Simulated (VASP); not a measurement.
# MnAs: structure and properties in VASP, part 6 of 13

Aim: relax MnAs with LDA + U, compute its properties on that cell and hold them against experiment. The start is a computed cell from the Materials Project.

VASP 6.6.1, plane waves and PAW; the level of theory is named at each step.

Still holding for the runs below: The k-mesh is coarse for a metal. A U on the itinerant d states of such a compound is hard to justify; it moves the bands at the Fermi level and favours large moments.

So far, largest spin moment in the PAW sphere (μB): step 2 (magnetic order: ferromagnetic) 4.17; step 3 (magnetic order: antiferromagnetic within the cell) 4.14; step 4 (magnetic order: antiferromagnetic, q = (0, 0, 1/2)) 4.14; step 5 (magnetic order: antiferromagnetic, q = (1/2, 1/2, 1/2)) 4.12; step 6 (magnetic order: antiferromagnetic, q = (1/2, 1/2, 0)) 4.12.

## Step 8: Relaxing cell and atoms (LDA + U)

This step: LDA, DFT+U (Mn d 5 eV), spin-polarised from a ferromagnetic start; plane waves and PAW (Mn_pv, As) (VASP 6.6.1).

System of this step: MnAs. Symmetry: P6_3/mmc, No. 194, hexagonal system. Conventional cell: a = 3.747 Å, b = 3.747 Å, c = 5.716 Å, α = 90.00°, β = 90.00°, γ = 120.00°. Nearest to Mn lie 6 As at 2.59 Å and 2 Mn at 2.86 Å. Nearest to As lie 6 Mn at 2.59 Å. Farther neighbours are not listed.

Properties are meant for the cell that this level of theory prefers, so cell and atoms are relaxed first (ISIF = 3) until forces and stress are small; EDIFFG sets the threshold.

INCAR

```
SYSTEM = MnAs
PREC = Accurate
ENCUT = 400
EDIFF = 1E-06
NELM = 100
ISMEAR = 0
SIGMA = 0.05
LREAL = .FALSE.
ALGO = Normal
GGA = CA
NBANDS = 31
ISPIN = 2
MAGMOM = 4.17 4.17 -0.2 -0.2
LDAU = .TRUE.
LDAUTYPE = 2
LDAUL = 2 -1
LDAUU = 5 0
LDAUJ = 0 0
LDAUPRINT = 1
LASPH = .TRUE.
LMAXMIX = 4
LORBIT = 11
LWAVE = .FALSE.
LCHARG = .FALSE.
KPAR = 8
IBRION = 2
NSW = 60
ISIF = 3
EDIFFG = -0.01
```

POSCAR

```
MnAs
1.0
    3.7474839740      0.0000000000      0.0000000000
   -1.8737419870      3.2454163217      0.0000000000
    0.0000000000      0.0000000000      5.7162292751
Mn As
2 2
Direct
    0.0000000000      0.0000000000      0.0000000000
    0.0000000000      0.0000000000      0.5000000000
    0.6666666700      0.3333333300      0.7500000000
    0.3333333300      0.6666666700      0.2500000000
```

KPOINTS

```
Automatic mesh
0
Gamma
8 8 5
0 0 0
```

The projector-augmented-wave data sets are Mn_pv and As (LDA family, release 64).

Launch:

```sh
mpirun -np 8 vasp_std
```

Log:

```text
[... set-up lines as in an earlier step ...]
 entering main loop
       N       E                     dE             d eps       ncg     rms          rms(c)
DAV:   1     0.312169015545E+03    0.31217E+03   -0.16679E+04  4024   0.102E+03
DAV:   2    -0.745166213625E+01   -0.31962E+03   -0.30353E+03  3846   0.326E+02
DAV:   3    -0.248663855534E+02   -0.17415E+02   -0.17143E+02  4449   0.855E+01
DAV:   4    -0.251310017452E+02   -0.26462E+00   -0.26369E+00  3993   0.105E+01
DAV:   5    -0.251345672798E+02   -0.35655E-02   -0.35654E-02  4387   0.131E+00    0.155E+01
DAV:   6    -0.254283227691E+02   -0.29376E+00   -0.16903E+01  4028   0.461E+01    0.194E+01
DAV:   7    -0.253330616089E+02    0.95261E-01   -0.28506E+00  4000   0.181E+01    0.787E+00
DAV:   8    -0.253221433242E+02    0.10918E-01   -0.26304E-01  4336   0.483E+00    0.431E+00
DAV:   9    -0.253034369171E+02    0.18706E-01   -0.46522E-02  4137   0.184E+00    0.105E+00
DAV:  10    -0.253088362800E+02   -0.53994E-02   -0.14462E-02  4395   0.128E+00    0.308E-01
DAV:  11    -0.253092312361E+02   -0.39496E-03   -0.13590E-03  4000   0.259E-01    0.136E-01
DAV:  12    -0.253092634195E+02   -0.32183E-04   -0.81661E-05  4369   0.761E-02    0.551E-02
DAV:  13    -0.253092860335E+02   -0.22614E-04   -0.72011E-05  4302   0.388E-02    0.253E-02
DAV:  14    -0.253092884744E+02   -0.24409E-05   -0.49162E-06  4140   0.153E-02    0.117E-02
DAV:  15    -0.253092883386E+02    0.13575E-06   -0.19044E-06  3436   0.986E-03
   1 F= -.25309288E+02 E0= -.25308073E+02  d E =-.253093E+02  mag=     8.0178
 curvature:   0.00 expect dE= 0.000E+00 dE for cont linesearch  0.000E+00
 trial: gam= 0.00000 g(F)=  0.904E-45 g(S)=  0.662E-01 ort = 0.000E+00 (trialstep = 0.100E+01)
 search vector abs. value=  0.662E-01
 bond charge predicted
       N       E                     dE             d eps       ncg     rms          rms(c)
DAV:   1    -0.265435277093E+02   -0.12342E+01   -0.17067E+01  4042   0.457E+01    0.111E+01
DAV:   2    -0.255096975046E+02    0.10338E+01   -0.51664E+00  4147   0.271E+01    0.120E+01
DAV:   3    -0.253954472722E+02    0.11425E+00   -0.22655E-01  4021   0.524E+00    0.199E+00
DAV:   4    -0.253449177576E+02    0.50530E-01   -0.89173E-02  4217   0.237E+00    0.103E+00
DAV:   5    -0.253322692165E+02    0.12649E-01   -0.49120E-02  4022   0.125E+00    0.422E-01
DAV:   6    -0.253318542270E+02    0.41499E-03   -0.19185E-03  4003   0.300E-01    0.262E-01
DAV:   7    -0.253318172687E+02    0.36958E-04   -0.13156E-03  4210   0.205E-01    0.111E-01
DAV:   8    -0.253317929529E+02    0.24316E-04   -0.24539E-04  4039   0.117E-01    0.342E-02
DAV:   9    -0.253318001356E+02   -0.71826E-05   -0.34325E-05  4056   0.338E-02    0.145E-02
DAV:  10    -0.253318015840E+02   -0.14484E-05   -0.18904E-06  3367   0.975E-03    0.597E-03
DAV:  11    -0.253318015625E+02    0.21433E-07   -0.34451E-07  2000   0.374E-03
   2 F= -.25331802E+02 E0= -.25330727E+02  d E =-.225132E-01  mag=     8.0561
[...]
3 F= -.25334145E+02 E0= -.25332988E+02  d E =-.248565E-01  mag=     8.0517
[...]
4 F= -.25334136E+02 E0= -.25332973E+02  d E =-.248478E-01  mag=     8.0512
[...]
5 F= -.25336405E+02 E0= -.25335283E+02  d E =-.226880E-02  mag=     8.0524
 trial-energy change:   -0.002269  1 .order   -0.002272   -0.002794   -0.001750
 step:   2.5393(harm=  2.5393)  dis= 0.00000  next Energy=   -25.337874 (dE=-0.374E-02)
 bond charge predicted
       N       E                     dE             d eps       ncg     rms          rms(c)
DAV:   1    -0.253589527629E+02   -0.22548E-01   -0.77559E-01  4224   0.583E+00    0.111E+00
DAV:   2    -0.253436709181E+02    0.15282E-01   -0.31165E-02  3994   0.178E+00    0.816E-01
DAV:   3    -0.253402070958E+02    0.34638E-02   -0.31155E-03  4063   0.549E-01    0.465E-01
DAV:   4    -0.253380050779E+02    0.22020E-02   -0.22631E-03  4474   0.329E-01    0.150E-01
DAV:   5    -0.253378425621E+02    0.16252E-03   -0.48674E-04  4456   0.191E-01    0.727E-02
DAV:   6    -0.253378491980E+02   -0.66359E-05   -0.48431E-05  3867   0.434E-02    0.399E-02
DAV:   7    -0.253378522503E+02   -0.30523E-05   -0.49492E-06  4263   0.157E-02    0.685E-03
DAV:   8    -0.253378523598E+02   -0.10954E-06   -0.77478E-07  1949   0.546E-03
   6 F= -.25337852E+02 E0= -.25337019E+02  d E =-.371624E-02  mag=     8.0534
 curvature:  -1.30 expect dE=-0.608E-04 dE for cont linesearch -0.875E-08
 trial: gam= 0.03008 g(F)=  0.106E-43 g(S)=  0.469E-04 ort =-0.450E-05 (trialstep = 0.127E+01)
 search vector abs. value=  0.494E-04
 reached required accuracy - stopping structural energy minimisation
```

The job ended after 63 s (8 MPI ranks of Intel Xeon Platinum 8375C at 2.90GHz (Ice Lake), shared host; peak memory 1.8 GiB; 8.1 min of CPU time).

From OUTCAR (step 8):

```text
   k-points           NKPTS =     30   k-points in BZ     NKDIM =     30   number of bands    NBANDS=     31

   NELECT =      36.0000    total number of electrons

atom =   1  type =  1  l = 2

 onsite density matrix

spin component  1

  0.9147 -0.0000 -0.0000  0.0162 -0.0000
 -0.0000  0.9030 -0.0000 -0.0000  0.0162
 -0.0000 -0.0000  0.9254  0.0000 -0.0000
  0.0162 -0.0000  0.0000  0.9030 -0.0000
 -0.0000  0.0162 -0.0000 -0.0000  0.9147

spin component  2

  0.0686  0.0000  0.0000 -0.0576  0.0000
  0.0000  0.1080  0.0000  0.0000 -0.0576
  0.0000  0.0000  0.0468  0.0000 -0.0000
 -0.0576  0.0000  0.0000  0.1080  0.0000
  0.0000 -0.0576 -0.0000  0.0000  0.0686

 occupancies and eigenvectors

  o =  0.0275  v =  0.0000  0.0000  0.0000  0.0000  0.0000  0.0001 -0.5813 -0.0000  0.0000 -0.8137      0.0000  0.0000  0.0000  0.0000  0.0000  0.0000  0.0000  0.0000  0.0000  0.0000
  o =  0.0275  v =  0.0000  0.0000  0.0000  0.0000  0.0000 -0.8137 -0.0000 -0.0000 -0.5813 -0.0001      0.0000  0.0000  0.0000  0.0000  0.0000  0.0000  0.0000  0.0000  0.0000  0.0000
  o =  0.0468  v =  0.0000  0.0000  0.0000  0.0000  0.0000 -0.0000  0.0000 -1.0000 -0.0000  0.0000      0.0000  0.0000  0.0000  0.0000  0.0000  0.0000  0.0000  0.0000  0.0000  0.0000
  o =  0.1492  v =  0.0000  0.0000  0.0000  0.0000  0.0000  0.0000  0.8137  0.0000 -0.0000 -0.5813      0.0000  0.0000  0.0000  0.0000  0.0000  0.0000  0.0000  0.0000  0.0000  0.0000
  o =  0.1492  v =  0.0000  0.0000  0.0000  0.0000  0.0000 -0.5813  0.0000  0.0000  0.8137 -0.0000      0.0000  0.0000  0.0000  0.0000  0.0000  0.0000  0.0000  0.0000  0.0000  0.0000
  o =  0.8916  v =  0.0000 -0.8187  0.0000 -0.0000  0.5743  0.0000  0.0000  0.0000  0.0000  0.0000      0.0000  0.0000  0.0000  0.0000  0.0000  0.0000  0.0000  0.0000  0.0000  0.0000
  o =  0.8916  v =  0.5743  0.0000  0.0000 -0.8187  0.0000  0.0000  0.0000  0.0000  0.0000  0.0000      0.0000  0.0000  0.0000  0.0000  0.0000  0.0000  0.0000  0.0000  0.0000  0.0000
  o =  0.9254  v =  0.0000 -0.0000 -1.0000 -0.0000 -0.0000  0.0000  0.0000  0.0000  0.0000  0.0000      0.0000  0.0000  0.0000  0.0000  0.0000  0.0000  0.0000  0.0000  0.0000  0.0000
  o =  0.9261  v =  0.0000  0.5743 -0.0000  0.0000  0.8187  0.0000  0.0000  0.0000  0.0000  0.0000      0.0000  0.0000  0.0000  0.0000  0.0000  0.0000  0.0000  0.0000  0.0000  0.0000
  o =  0.9261  v = -0.8187  0.0000  0.0000 -0.5743  0.0000  0.0000  0.0000  0.0000  0.0000  0.0000      0.0000  0.0000  0.0000  0.0000  0.0000  0.0000  0.0000  0.0000  0.0000  0.0000

atom =   2  type =  1  l = 2

 onsite density matrix

spin component  1

  0.9147 -0.0000 -0.0000 -0.0162  0.0000
 -0.0000  0.9030  0.0000  0.0000 -0.0162
 -0.0000  0.0000  0.9254  0.0000 -0.0000
 -0.0162  0.0000  0.0000  0.9030 -0.0000
  0.0000 -0.0162 -0.0000 -0.0000  0.9147

spin component  2

  0.0686  0.0000  0.0000  0.0576  0.0000
  0.0000  0.1080 -0.0000 -0.0000  0.0576
  0.0000 -0.0000  0.0468 -0.0000 -0.0000
  0.0576 -0.0000 -0.0000  0.1080  0.0000
  0.0000  0.0576 -0.0000  0.0000  0.0686

 occupancies and eigenvectors

  o =  0.0275  v =  0.0000  0.0000  0.0000  0.0000  0.0000 -0.0000  0.5813 -0.0000  0.0000 -0.8137      0.0000  0.0000  0.0000  0.0000  0.0000  0.0000  0.0000  0.0000  0.0000  0.0000
  o =  0.0275  v =  0.0000  0.0000  0.0000  0.0000  0.0000 -0.8137 -0.0000  0.0000  0.5813  0.0000      0.0000  0.0000  0.0000  0.0000  0.0000  0.0000  0.0000  0.0000  0.0000  0.0000
  o =  0.0468  v =  0.0000  0.0000  0.0000  0.0000  0.0000  0.0000  0.0000  1.0000 -0.0000 -0.0000      0.0000  0.0000  0.0000  0.0000  0.0000  0.0000  0.0000  0.0000  0.0000  0.0000
  o =  0.1492  v =  0.0000  0.0000  0.0000  0.0000  0.0000 -0.0000  0.8137 -0.0000 -0.0000  0.5813      0.0000  0.0000  0.0000  0.0000  0.0000  0.0000  0.0000  0.0000  0.0000  0.0000
  o =  0.1492  v =  0.0000  0.0000  0.0000  0.0000  0.0000 -0.5813 -0.0000  0.0000 -0.8137 -0.0000      0.0000  0.0000  0.0000  0.0000  0.0000  0.0000  0.0000  0.0000  0.0000  0.0000
  o =  0.8916  v =  0.0000 -0.8187 -0.0000  0.0000 -0.5743  0.0000  0.0000  0.0000  0.0000  0.0000      0.0000  0.0000  0.0000  0.0000  0.0000  0.0000  0.0000  0.0000  0.0000  0.0000
  o =  0.8916  v =  0.5743  0.0000  0.0000  0.8187 -0.0000  0.0000  0.0000  0.0000  0.0000  0.0000      0.0000  0.0000  0.0000  0.0000  0.0000  0.0000  0.0000  0.0000  0.0000  0.0000
  o =  0.9254  v =  0.0000 -0.0000  1.0000 -0.0000  0.0000  0.0000  0.0000  0.0000  0.0000  0.0000      0.0000  0.0000  0.0000  0.0000  0.0000  0.0000  0.0000  0.0000  0.0000  0.0000
  o =  0.9261  v =  0.0000 -0.5743 -0.0000  0.0000  0.8187  0.0000  0.0000  0.0000  0.0000  0.0000      0.0000  0.0000  0.0000  0.0000  0.0000  0.0000  0.0000  0.0000  0.0000  0.0000
  o =  0.9261  v = -0.8187  0.0000  0.0000  0.5743 -0.0000  0.0000  0.0000  0.0000  0.0000  0.0000      0.0000  0.0000  0.0000  0.0000  0.0000  0.0000  0.0000  0.0000  0.0000  0.0000

 E-fermi :   6.3486

 spin component 1
 k-point     1 :       0.0000    0.0000    0.0000
  band No.  band energies     occupation
    ...
     15       1.2478      1.00000
     16       1.2478      1.00000
     17       1.7915      1.00000
     18       1.7915      1.00000
     19       3.1338      1.00000
     20       6.8589      0.00000
     21       6.8589      0.00000
     22       7.5694      0.00000
     23       8.1966      0.00000
     24       8.1966      0.00000
    ...

 k-point     2 :       0.1250    0.0000    0.0000
  band No.  band energies     occupation
    ...
     16       1.2968      1.00000
     17       1.7455      1.00000
     18       1.7871      1.00000
     19       3.1281      1.00000
     20       5.5060      1.00000
     21       6.3676      0.29576
     22       7.1233      0.00000
     23       7.6665      0.00000
     24       8.2985      0.00000
     25      10.9319      0.00000
    ...

  Total        0.0340463      0.0340463      0.0396517     -0.0000000     -0.0000000      0.0000000
  in kB        0.7596350      0.7596350      0.8847028     -0.0000000     -0.0000000      0.0000000
  external PRESSURE =       0.8013242 kB  Pullay stress =       0.0000000 kB

 POSITION                                       TOTAL-FORCE (eV/Angst)
 -----------------------------------------------------------------------------------
     -0.00000      0.00000     -0.00000        -0.000000     -0.000000     -0.000000
      0.00000     -0.00000      2.93960        -0.000000      0.000000     -0.000000
      1.87773      1.08411      4.40939        -0.000000      0.000000      0.000000
     -0.00000      2.16822      1.46980         0.000000     -0.000000     -0.000000
 -----------------------------------------------------------------------------------
    total drift:                                0.000000     -0.000000      0.000000

  FREE ENERGIE OF THE ION-ELECTRON SYSTEM (eV)
  ---------------------------------------------------
  free  energy   TOTEN  =       -25.3378523598 eV

  energy  without entropy=      -25.3361853133  energy(sigma->0) =      -25.33701884

 reached required accuracy - stopping structural energy minimisation

 magnetization (x)
# of ion       s       p       d       tot
------------------------------------------
    1        0.039   0.023   4.152   4.214
    2        0.039   0.023   4.152   4.214
    3        0.016  -0.245   0.009  -0.220
    4        0.016  -0.245   0.009  -0.220
--------------------------------------------------
tot          0.110  -0.444   8.322   7.987

[... 6 parts as in an earlier step ...]

[... 15 further parts left out ...]
```

The magnetic order is the lowest of the few collinear ones that converged above; longer or canted patterns were not tried. The run keeps the 24 symmetry operations of its start, so it cannot find a distortion of lower symmetry.

The steps of the relaxation:

```csv
step,energy less that of the first step (eV),largest force (eV/Å),pressure (GPa),volume (Å³)
1,0.0000,0.0000,2.98,69.52
2,-0.0225,0.0000,-1.09,72.83
3,-0.0249,0.0000,-0.22,72.03
4,-0.0248,0.0000,-0.12,71.98
5,-0.0271,0.0000,-0.06,71.92
6,-0.0286,0.0000,0.08,71.81
```

```csv
"conventional cell, symmetrised",before,after,change
a (Å),3.747,3.755,+0.2 %
b (Å),3.747,3.755,+0.2 %
c (Å),5.716,5.879,+2.9 %
volume (Å³/atom),17.38,17.95,+3.3 %
```

Final coordinates:

```xyz
4
Lattice="3.7555 0.0000 0.0000 -1.8777 3.2523 0.0000 0.0000 0.0000 5.8792" Properties=species:S:1:pos:R:3 pbc="T T T"
Mn    0.0000    0.0000    0.0000
Mn    0.0000    0.0000    2.9396
As    1.8777    1.0841    4.4094
As    0.0000    2.1682    1.4698
```

This step gave:

```yaml
electrons: 36
bands: 31
irreducible_k_points: 30
symmetry_operations: 24
free_energy_toten: -25.34 eV
energy_at_zero_smearing: -25.34 eV
fermi_energy: 6.349 eV
pressure: 0.08013 GPa
moment_of_the_cell_from_the_last_line_of_the_log: 8.053 μB
scf_cycles_over_all_ionic_steps: 56
```

Spin moment in the PAW sphere by atom:

```csv
atom,spin moment in the PAW sphere (μB)
Mn1,4.21
Mn2,4.21
As3,-0.22
As4,-0.22
```

It ends with forces that vanish by symmetry and a pressure of 0.08 GPa.

[end of part 6 of 13]

[Lines on the potential files, build, host, timing and source positions are cut from VASP's logs without a mark.]

[Logs are printed without paths, hosts, clocks, repeated set-up lines and the standing remarks that a program may print on its own settings, such as how far it seeks lower states.]

[Hosts, paths, dates, database ids (printed as entryN), source tags and the programs' standing remarks are cut or masked in the printed files.]

[A measured line is paired with the nearest computed mode of its activity, which favours agreement.]

[In band tables of VASP the shares of atoms and orbitals are scaled to a sum of 1 inside the atoms' spheres.]
